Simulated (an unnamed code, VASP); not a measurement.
BeAl3 in VASP and in the unnamed code

File INCAR:

```
PREC = Accurate
ENCUT = 520
EDIFF = 1E-7
ISMEAR = -1
SIGMA = 0.05
LREAL = F
LASPH = T
NELM = 60
ALGO = Normal
ISIF = 2
LWAVE = F
LCHARG = F
GGA = PE
NBANDS = 14
```

The input KPOINTS:

```
Automatic mesh
0
Gamma
  10 10 10
```

The input POSCAR:

```
BeAl3
1.0
   -1.9421910000      1.9421910000      3.8518930000
    1.9421910000     -1.9421910000      3.8518930000
    1.9421910000      1.9421910000     -3.8518930000
Al Be
3 1
Direct
    0.4901980000      0.4971220000     -0.0160620000
    0.2478230000      0.7521100000      0.4897040000
    0.7506810000      0.2633190000      0.5002710000
    0.0050460000      0.0009260000     -0.0024850000
```

The input input.yaml:

```yaml
crystal:
  lattice:
    - [-1.942191, 1.942191, 3.851893]
    - [1.942191, -1.942191, 3.851893]
    - [1.942191, 1.942191, -3.851893]
  atoms:
    - { symbol: Al, position: [0.490198, 0.497122, -0.016062] }
    - { symbol: Al, position: [0.247823, 0.75211, 0.489704] }
    - { symbol: Al, position: [0.750681, 0.263319, 0.500271] }
    - { symbol: Be, position: [0.005046, 0.000926, -0.002485] }
hamiltonian:
  xc: pbe
  pseudopotentials: { kind: paw }
kpoints:
  mp_grid: { grid: [10, 10, 10] }
scf:
  occupations: { method: fermi_dirac, width: 0.05 }
output:
  forces: true
  stress: true
  eigenvalues: true
```

Change from the starting cell: atoms moved at random, drawn with an rms of 0.05 Å.

Alike in both runs: task single point; functional PBE; k mesh 10 × 10 × 10; occupations fermi-dirac, width 0.05 eV; no spin polarisation.

|  | VASP | unnamed code |
| --- | --- | --- |
| version | VASP 6.6.1 | unnamed code |
| potentials or method | VASP PAW PBE potentials, release 64 (Al, Be) | unnamed-code PAW |
| plane-wave cutoff (eV) | 520 | 420 |
| valence electrons in the cell | 11 | 11 |

|  | VASP | unnamed code | unnamed code less VASP |
| --- | --- | --- | --- |
| gap on the k mesh at the Fermi level (eV) | none | none | - |
| pressure (GPa) | 0.8 | 0.8 | +0.02 |
| largest component of the traceless stress (GPa) | 0.58 | 0.58 | +0.002 |
| rms of the force components (eV/Å) | 0.131 | 0.131 | -0.0001 |

Atom by atom the forces differ by 0.000 eV/Å (rms over components). A gap of «none» marks a metal or a gap that the smearing closes.

Time and hardware:

|  | VASP | unnamed code |
| --- | --- | --- |
| wall time | not given | 31 s |
| run on | 1 core | 2 threads |
| processor | Intel Xeon 6975P-C (Granite Rapids) | Intel Xeon at 2.5 GHz (Skylake/Cascade Lake) |
| launch command | `mpirun -np 1 vasp_std > vasp.out` | `dft run input.yaml --threads 2 --pin off --max-ram 5120MiB --backend cpu --events-out ev --progress --plain --runs-dir out` |

Each run was timed once on a shared host, so it is rough. A run may also have computed things that aren't shown. The unnamed code was a development build. These times show the scale of the cost.
